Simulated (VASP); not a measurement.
# YAlCu with PBEsol + D3(BJ): from relaxation to properties, part 3 of 5

Aim: relax YAlCu with PBEsol + D3(BJ), compute its properties on that cell and hold them against experiment. The start is a computed cell from the Materials Project.

VASP 6.6.1; PBEsol with D3(BJ); plane waves and PAW (Y_sv, Al, Cu).

Still holding for the runs below: This run has no spin polarisation. Its electron count is odd, so without a moment it is a metal by construction.

So far. Step 3 (Second relaxation): It ends with a largest force of 0.002 eV/Å and a pressure of 0.05 GPa. The volume moved by under 0.01 %: the run met its threshold at the first step. Step 4 (Single point with fields (PBEsol + D3(BJ))): In this run the pressure is 0.06 GPa, small enough to go on. The relaxed cell has a = 7.018, c = 3.750 Å (conventional setting).

## (5) Bands along the symmetry lines (PBEsol + D3(BJ))

The mesh alone shows little of the dispersion and can miss band extrema, so KPOINTS_OPT adds a path through the symmetry points after the self-consistent cycle.

File INCAR:

```
SYSTEM = YAlCu
PREC = Accurate
ENCUT = 400
EDIFF = 1E-06
NELM = 100
ISMEAR = 1
SIGMA = 0.2
LREAL = .FALSE.
ALGO = Normal
GGA = PS
IVDW = 12
NBANDS = 59
LASPH = .TRUE.
LORBIT = 11
LWAVE = .FALSE.
LCHARG = .FALSE.
KPAR = 8
```

File POSCAR:

```
YAlCu
1.0
    7.0181532459      0.0000000000      0.0000000000
   -3.5090766229      6.0778989986      0.0000000000
    0.0000000000      0.0000000000      3.7499843392
Y Al Cu
3 3 3
Direct
    0.0000000000      0.4158252944      0.5000000000
    0.5841747056      0.5841747056      0.5000000000
    0.4158252944      0.0000000000      0.5000000000
    0.0000000000      0.7604793943      0.0000000000
    0.2395206057      0.2395206057      0.0000000000
    0.7604793943      0.0000000000      0.0000000000
    0.3333333300      0.6666666700      0.0000000000
    0.6666666700      0.3333333300      0.0000000000
    0.0000000000      0.0000000000      0.5000000000
```

File KPOINTS:

```
Automatic mesh
0
Gamma
5 5 7
0 0 0
```

File KPOINTS_OPT:

```
Line mode
12
Line-mode
Reciprocal
  0.00000000   0.00000000   0.00000000 GAMMA
  0.50000000   0.00000000   0.00000000 M

  0.50000000   0.00000000   0.00000000 M
  0.33333333   0.33333333   0.00000000 K

  0.33333333   0.33333333   0.00000000 K
  0.00000000   0.00000000   0.00000000 GAMMA

  0.00000000   0.00000000   0.00000000 GAMMA
  0.00000000   0.00000000   0.50000000 A

  0.00000000   0.00000000   0.50000000 A
  0.50000000   0.00000000   0.50000000 L

  0.50000000   0.00000000   0.50000000 L
  0.33333333   0.33333333   0.50000000 H

  0.33333333   0.33333333   0.50000000 H
  0.00000000   0.00000000   0.50000000 A

  0.50000000   0.00000000   0.50000000 L
  0.50000000   0.00000000   0.00000000 M

  0.33333333   0.33333333   0.00000000 K
  0.33333333   0.33333333   0.50000000 H
```

The projector-augmented-wave data sets are Y_sv, Al and Cu (PBE family, release 64).

On the command line:

```console
$ mpirun -np 8 vasp_std
```

What it wrote:

```text
[... set-up lines as in an earlier step ...]
 entering main loop
       N       E                     dE             d eps       ncg     rms          rms(c)
DAV:   1     0.589684482302E+03    0.58968E+03   -0.25620E+04  2360   0.120E+03
DAV:   2     0.945593245692E+01   -0.58023E+03   -0.54993E+03  2474   0.343E+02
DAV:   3    -0.503157178631E+02   -0.59772E+02   -0.55194E+02  3226   0.112E+02
DAV:   4    -0.571671892839E+02   -0.68515E+01   -0.66908E+01  4488   0.301E+01
DAV:   5    -0.573814169687E+02   -0.21423E+00   -0.21391E+00  3776   0.581E+00    0.722E+01
DAV:   6    -0.650963442243E+02   -0.77149E+01   -0.15717E+02  3095   0.190E+02    0.376E+01
DAV:   7    -0.500927115015E+02    0.15004E+02   -0.75262E+01  3376   0.835E+01    0.261E+01
DAV:   8    -0.507500435989E+02   -0.65733E+00   -0.49525E+00  3992   0.251E+01    0.126E+01
DAV:   9    -0.499568819903E+02    0.79316E+00   -0.16698E+00  3568   0.229E+01    0.654E+00
DAV:  10    -0.498168460095E+02    0.14004E+00   -0.48252E-01  3408   0.113E+01    0.296E+00
DAV:  11    -0.498138971553E+02    0.29489E-02   -0.13216E-01  3376   0.192E+00    0.130E+00
DAV:  12    -0.497941084626E+02    0.19789E-01   -0.95780E-02  3520   0.458E+00    0.328E-01
DAV:  13    -0.497940033080E+02    0.10515E-03   -0.11958E-02  3768   0.122E+00    0.313E-01
DAV:  14    -0.497942079731E+02   -0.20467E-03   -0.19582E-03  3544   0.566E-01    0.136E-01
DAV:  15    -0.497939848606E+02    0.22311E-03   -0.11109E-03  3360   0.549E-01    0.588E-02
DAV:  16    -0.497939743830E+02    0.10478E-04   -0.10529E-04  3384   0.145E-01    0.494E-02
DAV:  17    -0.497939742537E+02    0.12926E-06   -0.68882E-06  2952   0.148E-02
   1 F= -.53707206E+02 E0= -.53715165E+02  d E =0.238785E-01
 Start KPOINTS_OPT (optional k-point list driver)
k-point batch [1-20\108]
       N       E                     dE             ncg
DAV:   1     0.544414073010E+04   -0.63699E+04     2360
DAV:   2    -0.602718019618E+04   -0.11471E+05     2457
DAV:   3    -0.728702025852E+04   -0.12598E+04     3153
DAV:   4    -0.744318941481E+04   -0.15617E+03     4464
DAV:   5    -0.744712766445E+04   -0.39382E+01     3616
DAV:   6    -0.744721420244E+04   -0.86538E-01     3544
DAV:   7    -0.744721797938E+04   -0.37769E-02     3776
DAV:   8    -0.744721804829E+04   -0.68911E-04     3512
DAV:   9    -0.744721805086E+04   -0.25693E-05     2544
DAV:  10    -0.744721805104E+04   -0.18764E-06     1896
[...]
k-point batch [101-108\108]
       N       E                     dE             ncg
DAV:   1     0.154280754435E+05   -0.11952E+05      944
DAV:   2     0.109376594080E+05   -0.44904E+04      979
DAV:   3     0.104386467309E+05   -0.49901E+03     1209
DAV:   4     0.103808744521E+05   -0.57772E+02     1824
DAV:   5     0.103789705970E+05   -0.19039E+01     1480
DAV:   6     0.103789300547E+05   -0.40542E-01     1488
DAV:   7     0.103789286805E+05   -0.13742E-02     1416
DAV:   8     0.103789286478E+05   -0.32689E-04     1504
DAV:   9     0.103789286471E+05   -0.74563E-06      896
```

The job ended after 52 s (8 MPI ranks of Intel Xeon 6975P-C (Granite Rapids), shared host; peak memory 3.3 GiB).

OUTCAR, selected parts (step 5):

```text
   k-points           NKPTS =     20   k-points in BZ     NKDIM =     20   number of bands    NBANDS=     59

   NELECT =      75.0000    total number of electrons

 E-fermi :   5.9955

 k-point     1 :       0.0000    0.0000    0.0000
  band No.  band energies     occupation
    ...
     30       3.0282      2.00000
     31       3.0849      2.00000
     32       3.0849      2.00000
     33       3.1802      2.00000
     34       3.1802      2.00000
     35       6.4178     -0.01098
     36       6.5771     -0.00031
     37       6.5771     -0.00031
     38       6.8322     -0.00000
     39       6.9524     -0.00000
    ...

 Edisp (eV)   -3.91323

  Total      -0.00952    -0.00952    -0.04341    -0.00000    -0.00000    -0.00000
  in kB      -0.09538    -0.09538    -0.43481    -0.00000    -0.00000    -0.00000
  external pressure =       -0.21 kB  Pullay stress =        0.00 kB

 POSITION                                       TOTAL-FORCE (eV/Angst)
 -----------------------------------------------------------------------------------
     -1.45916      2.52734      1.87499         0.000616     -0.001067      0.000000
      2.04991      3.55055      1.87499         0.000616      0.001067     -0.000000
      2.91833      0.00000      1.87499        -0.001231     -0.000000      0.000000
     -2.66858      4.62212      0.00000        -0.000116      0.000201      0.000000
      0.84050      1.45578      0.00000        -0.000116     -0.000201      0.000000
      5.33716      0.00000      0.00000         0.000232     -0.000000      0.000000
     -0.00000      4.05193      0.00000        -0.000000     -0.000000      0.000000
      3.50908      2.02597      0.00000        -0.000000     -0.000000      0.000000
      0.00000      0.00000      1.87499        -0.000000     -0.000000      0.000000
 -----------------------------------------------------------------------------------
    total drift:                               -0.000002     -0.000003     -0.000001

  FREE ENERGIE OF THE ION-ELECTRON SYSTEM (eV)
  ---------------------------------------------------
  free  energy   TOTEN  =       -53.7072058801 eV

  energy  without entropy=      -53.7310844218  energy(sigma->0) =      -53.71516539

[... 7 parts as in an earlier step ...]

[... 9 further parts left out ...]
```

Numbers from this step:

| Property | Result |
| --- | --- |
| SCF cycles | 17 |
| bands | 59 |
| pressure | -0.02085 GPa |

Electronic bands along the path, in eV, zero at the Fermi level; # counts the bands kept:

```csv
point,#23,#24,#25,#26,#27,#28,#29,#30
Γ,0.42,0.58,0.58,0.84,0.96,1.37,1.37,1.62
0.55 of the way,-0.54,0.20,0.48,0.53,0.88,0.92,1.08,1.98
M,-0.63,-0.21,0.19,0.28,0.67,0.82,1.01,1.58
0.45 of the way,-0.31,-0.19,0.24,0.26,0.63,0.73,1.06,1.49
K,-0.20,-0.18,0.23,0.45,0.45,0.53,1.25,1.25
0.45 of the way,-0.76,0.24,0.41,0.50,0.84,0.91,0.95,1.86
Γ,0.42,0.58,0.58,0.84,0.96,1.37,1.37,1.62
0.55 of the way,-1.89,-0.34,-0.34,-0.21,0.74,1.51,1.51,1.72
A,-1.10,-1.10,-0.70,-0.70,0.61,1.18,1.18,2.18
0.55 of the way,-1.44,-1.16,-0.98,-0.58,-0.04,1.44,1.47,1.74
L,-1.42,-1.24,-0.82,-0.62,-0.61,1.01,1.34,1.36
0.55 of the way,-1.50,-1.38,-0.76,-0.54,-0.29,0.87,1.13,1.35
H,-1.79,-1.35,-0.63,-0.63,-0.06,0.84,0.84,1.33
0.55 of the way,-1.49,-1.15,-0.99,-0.54,0.02,1.46,1.52,1.69
A,-1.10,-1.10,-0.70,-0.70,0.61,1.18,1.18,2.18
jump to L,-1.42,-1.24,-0.82,-0.62,-0.61,1.01,1.34,1.36
0.55 of the way,-1.13,-0.42,-0.23,-0.12,0.21,0.42,1.59,1.76
M,-0.63,-0.21,0.19,0.28,0.67,0.82,1.01,1.58
jump to K,-0.20,-0.18,0.23,0.45,0.45,0.53,1.25,1.25
0.45 of the way,-0.71,-0.71,-0.14,0.00,0.00,1.11,1.11,1.39
H,-1.79,-1.35,-0.63,-0.63,-0.06,0.84,0.84,1.33
```

Of the projections kept (Y, Al, Cu), the largest for each band there; the rest of the weight can lie on other orbitals:

```csv
point,#23,#24,#25,#26,#27,#28,#29,#30
Γ,Y 0.70,Y 0.72,Y 0.72,Y 0.80,Cu 0.35,Y 0.78,Y 0.78,Y 0.53
M,Y 0.49,Y 0.58,Y 0.59,Y 0.50,Y 0.75,Y 0.78,Y 0.75,Y 0.76
K,Y 0.54,Y 0.65,Y 0.50,Y 0.68,Y 0.68,Y 0.68,Y 0.75,Y 0.75
Γ,Y 0.70,Y 0.72,Y 0.72,Y 0.80,Cu 0.35,Y 0.78,Y 0.78,Y 0.53
A,Y 0.45,Y 0.45,Y 0.48,Y 0.49,Y 0.77,Y 0.74,Y 0.74,Y 0.75
L,Cu 0.43,Y 0.54,Y 0.72,Y 0.44,Y 0.70,Y 0.58,Y 0.61,Y 0.77
```

There is no gap at this level.

Of the bands kept, 5 cross the Fermi level on this path.

## (6) Density of states (PBEsol + D3(BJ))

A density of states needs more k-points than a total energy; ISMEAR = -5 takes tetrahedra, and LORBIT projects the states on the PAW spheres. The mesh is finer than in the run before.

INCAR, as its differences from that of step 5:

```diff
@@ -5,3 +5,3 @@
 NELM = 100
-ISMEAR = 1
+ISMEAR = -5
 SIGMA = 0.2
@@ -17 +17,2 @@
 KPAR = 8
+NEDOS = 2001
```

POSCAR is that of step 5.

File KPOINTS:

```
Automatic mesh
0
Gamma
7 7 11
0 0 0
```

On the command line:

```console
$ mpirun -np 8 vasp_std
```

What it wrote:

```text
[... set-up lines as in an earlier step ...]
 entering main loop
       N       E                     dE             d eps       ncg     rms          rms(c)
DAV:   1     0.587586765208E+03    0.58759E+03   -0.25477E+04  5664   0.119E+03
DAV:   2     0.939179170779E+01   -0.57819E+03   -0.54796E+03  5965   0.344E+02
DAV:   3    -0.501492551731E+02   -0.59541E+02   -0.54807E+02  7579   0.112E+02
DAV:   4    -0.571757965055E+02   -0.70265E+01   -0.68606E+01 10760   0.306E+01
DAV:   5    -0.574002959494E+02   -0.22450E+00   -0.22403E+00  9120   0.598E+00    0.722E+01
DAV:   6    -0.650798343716E+02   -0.76795E+01   -0.15681E+02  7473   0.190E+02    0.373E+01
DAV:   7    -0.500575044392E+02    0.15022E+02   -0.75586E+01  8159   0.836E+01    0.265E+01
DAV:   8    -0.507804281080E+02   -0.72292E+00   -0.51830E+00  9672   0.286E+01    0.127E+01
DAV:   9    -0.499115002409E+02    0.86893E+00   -0.20345E+00  8520   0.256E+01    0.643E+00
DAV:  10    -0.497598993755E+02    0.15160E+00   -0.60171E-01  8304   0.121E+01    0.252E+00
DAV:  11    -0.497700269068E+02   -0.10128E-01   -0.14418E-01  8893   0.282E+00    0.141E+00
DAV:  12    -0.497495749280E+02    0.20452E-01   -0.98997E-02  8440   0.469E+00    0.328E-01
DAV:  13    -0.497492736252E+02    0.30130E-03   -0.10851E-02  9040   0.126E+00    0.308E-01
DAV:  14    -0.497494605943E+02   -0.18697E-03   -0.18641E-03  8616   0.553E-01    0.135E-01
DAV:  15    -0.497492595287E+02    0.20107E-03   -0.11534E-03  8104   0.551E-01    0.709E-02
DAV:  16    -0.497492349452E+02    0.24584E-04   -0.11811E-04  7872   0.164E-01    0.491E-02
DAV:  17    -0.497492350433E+02   -0.98124E-07   -0.82000E-06  7328   0.159E-02
   1 F= -.53662467E+02 E0= -.53662467E+02  d E =0.000000E+00
 -----------------------------------------------------------------------------
|                                                                             |
|           W    W    AA    RRRRR   N    N  II  N    N   GGGG   !!!           |
|           W    W   A  A   R    R  NN   N  II  NN   N  G    G  !!!           |
|           W    W  A    A  R    R  N N  N  II  N N  N  G       !!!           |
|           W WW W  AAAAAA  RRRRR   N  N N  II  N  N N  G  GGG   !            |
|           WW  WW  A    A  R   R   N   NN  II  N   NN  G    G                |
|           W    W  A    A  R    R  N    N  II  N    N   GGGG   !!!           |
|                                                                             |
|     Tetrahedron method does not include variations of the Fermi             |
|     occupations, so forces and stress will be inaccurate. We suggest        |
|     using a different smearing scheme ISMEAR = 1 or 2 for metals in         |
|     relaxations.                                                            |
|                                                                             |
 -----------------------------------------------------------------------------
```

Wall time 32 s (8 MPI ranks); peak memory 3.6 GiB.

OUTCAR, selected parts (step 6):

```text
   k-points           NKPTS =     48   k-points in BZ     NKDIM =     48   number of bands    NBANDS=     59

   NELECT =      75.0000    total number of electrons

 E-fermi :   5.9791

 k-point     1 :       0.0000    0.0000    0.0000
  band No.  band energies     occupation
    ...
     30       3.0160      2.00000
     31       3.0762      2.00000
     32       3.0762      2.00000
     33       3.1805      2.00000
     34       3.1805      2.00000
     35       6.4156     -0.39388
     36       6.5740      0.00000
     37       6.5740      0.00000
     38       6.8236      0.00000
     39       6.9678      0.00000
    ...

 Edisp (eV)   -3.91323

  Total      -0.41766    -0.41766     0.71446    -0.00000     0.00000     0.00000
  in kB      -4.18339    -4.18339     7.15621    -0.00000     0.00000     0.00000
  external pressure =       -0.40 kB  Pullay stress =        0.00 kB

 POSITION                                       TOTAL-FORCE (eV/Angst)
 -----------------------------------------------------------------------------------
     -1.45916      2.52734      1.87499         0.020067     -0.034758      0.000000
      2.04991      3.55055      1.87499         0.020067      0.034758      0.000000
      2.91833      0.00000      1.87499        -0.040135     -0.000000      0.000000
     -2.66858      4.62212      0.00000        -0.019339      0.033496      0.000000
      0.84050      1.45578      0.00000        -0.019339     -0.033496      0.000000
      5.33716      0.00000      0.00000         0.038678      0.000000      0.000000
     -0.00000      4.05193      0.00000        -0.000000     -0.000000      0.000000
      3.50908      2.02597      0.00000        -0.000000      0.000000      0.000000
      0.00000      0.00000      1.87499        -0.000000     -0.000000      0.000000
 -----------------------------------------------------------------------------------
    total drift:                               -0.000002     -0.000003     -0.000001

  FREE ENERGIE OF THE ION-ELECTRON SYSTEM (eV)
  ---------------------------------------------------
  free  energy   TOTEN  =       -53.6624666698 eV

  energy  without entropy=      -53.6624666698  energy(sigma->0) =      -53.66246667

[... 6 parts as in an earlier step ...]

[... 10 further parts left out ...]
```

With tetrahedra the forces and stress of a metal are not exact derivatives of the energy.

This step gave:

```
irreducible k-points   : 48
free energy (TOTEN)    : -53.6625 eV
Fermi energy           : 5.979 eV
pressure               : -0.04035 GPa
DOS at the Fermi level : 4.135 states/eV/cell
```

The density of states has structure finer than the step of the table below, so its rows give means over 0.5 eV, whole bins alone (the curve runs from -12.0 to 1.29 eV). Peaks (eV: height): total -5.22: 9.44, -3.80: 33.5, -3.47: 56.5; Cu d -3.80: 25.7, -3.47: 50.1; Y d -3.55: 1.42, -0.21: 1.62, 0.54: 1.65, 0.87: 3.00; Y p -4.13: 0.503, -3.47: 0.617, -0.46: 0.613, -0.21: 0.643; Cu p -2.30: 0.360, -1.13: 0.504, -0.21: 0.705, 0.87: 0.584.

States under -12.0 eV and over 1.3 eV are left out. Density of states against energy, zero at the Fermi level; means over each step; values in states/eV/cell:

```csv
energy (eV),total,Cu d,Y d,Y p,Cu p,Cu s,Al s
-9.0,6.7e-5,0,0,0,0,1.1e-5,1.1e-5
-8.5,0.467,0.00565,0.00187,0.00805,0.00199,0.0685,0.0772
-8.0,1.33,0.0215,0.00833,0.0421,0.0136,0.185,0.226
-7.5,0.802,0.0117,0.0107,0.0291,0.0201,0.0914,0.143
-7.0,0.763,0.0121,0.0186,0.0289,0.0337,0.0566,0.149
-6.5,1.51,0.0332,0.0310,0.0614,0.0567,0.128,0.240
-6.0,1.50,0.0890,0.0323,0.0834,0.0339,0.160,0.186
-5.5,4.05,0.661,0.188,0.227,0.0914,0.258,0.586
-5.0,2.08,0.483,0.132,0.0734,0.0431,0.111,0.261
-4.5,3.02,0.906,0.128,0.107,0.0482,0.320,0.0633
-4.0,16.7,11.5,0.660,0.319,0.0747,0.550,0.0619
-3.5,38.8,33.5,0.814,0.468,0.0734,0.427,0.0316
-3.0,5.60,3.65,0.212,0.190,0.104,0.277,0.0933
-2.5,4.83,1.56,0.472,0.238,0.245,0.276,0.154
-2.0,2.35,0.459,0.274,0.127,0.165,0.115,0.0562
-1.5,4.37,0.632,0.610,0.285,0.347,0.116,0.0686
-1.0,5.02,0.564,0.903,0.400,0.408,0.0662,0.0397
-0.5,5.94,0.492,1.31,0.538,0.561,0.0589,0.0362
0.0,4.75,0.367,1.25,0.474,0.461,0.0215,0.0183
0.5,3.92,0.403,1.42,0.284,0.252,0.0198,0.00978
1.0,5.24,0.407,2.04,0.236,0.353,0.0811,0.0488
```

The finer mesh and the other smearing move the Fermi level by -0.02 eV from the 5×5×7 run, a small shift, which tests the Fermi level alone. Of the states within 0.3 eV of the Fermi level, the largest shares in the PAW spheres are Y d 26 %, Y p 10 % and Cu p 10 %. The rest lies in smaller channels or between the spheres.

[end of part 3 of 5]

[Lines on the potential files, build, host, timing and source positions are cut from VASP's logs without a mark.]

[Logs are printed without paths, hosts, clocks, repeated set-up lines and the standing remarks that a program may print on its own settings, such as how far it seeks lower states.]

[Hosts, paths, dates, database ids (printed as entryN), source tags and the programs' standing remarks are cut or masked in the printed files.]

[A measured line is paired with the nearest computed mode of its activity, which favours agreement.]

[In band tables of VASP the shares of atoms and orbitals are scaled to a sum of 1 inside the atoms' spheres.]
